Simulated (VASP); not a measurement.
Write the native input for VASP 6.6.1 that does the following.

- Task: single point
- Functional: PBE
- Potentials or basis: VASP PAW PBE potentials, release 64 (Hf_pv, Pt)
- Cutoff: 520 eV
- k mesh: 2 × 2 × 2
- Occupations: methfessel-paxton, width 0.15 eV
- Spin: no spin polarisation
- Dipole correction: no
- Further INCAR settings: LREAL = Auto; ALGO = Fast; EDIFF = 1e-06; NBANDS = 88

The structure of Hf7Pt8 (a cell with a defect) lies in POSCAR:

```
Hf7Pt8
1.0
    6.4468980000      0.0000000000      0.0000000000
    0.0000000000      6.4468980000      0.0000000000
    0.0000000000      0.0000000000      6.4468980000
Hf Pt
7 8
Direct
    0.0003094511      0.0001841196      0.0042240470
    0.0001830338      0.0003361306      0.4974752199
    0.0002306536      0.5002410462      0.9410882567
    0.5001968389      0.0002121951      0.0141869780
    0.5002148320      0.0002311189      0.4699194869
    0.5001715554      0.5003023159      0.0042242021
    0.5003401636      0.5001910997      0.4974752199
    0.2259424610      0.2743234033      0.2541101162
    0.2634721381      0.2372193573      0.7434339740
    0.2260743074      0.7258842935      0.2541662672
    0.2632557549      0.7634614353      0.7432265874
    0.7743170436      0.2745332717      0.2538551099
    0.7371227217      0.2369207641      0.7434452973
    0.7745051961      0.7261669100      0.2540981725
    0.7369983207      0.7632844509      0.7434468484
```

These files were run (other wordings do the same):

INCAR

```
PREC = Accurate
ENCUT = 520
EDIFF = 1E-6
ISMEAR = 1
SIGMA = 0.15
LREAL = Auto
LASPH = T
NELM = 100
ALGO = Fast
ISIF = 2
LWAVE = F
LCHARG = F
GGA = PE
NBANDS = 88
```

KPOINTS

```
Automatic mesh
0
Gamma
  2 2 2
```

Potentials or basis: VASP PAW PBE potentials, release 64 (Hf_pv, Pt).

Launch:

```console
$ cat potpaw_PBE.64/Hf_pv/POTCAR potpaw_PBE.64/Pt/POTCAR > POTCAR
$ mpirun -np 1 vasp_std > vasp.out
```

Results of the run:

```yaml
Pressure: 9.8 GPa
Largest_force: 0.488 eV/Å
Band_gap_on_the_k_mesh: none (metal or under the smearing width)
```

Caveat: the k mesh is coarse (spacing up to 0.49 Å⁻¹), so the values aren't converged.

Wall time 4.6 min on 1 thread of Intel(R) Xeon(R) Platinum 8488C (Sapphire Rapids), on a shared host, peak memory 0.39 GiB.
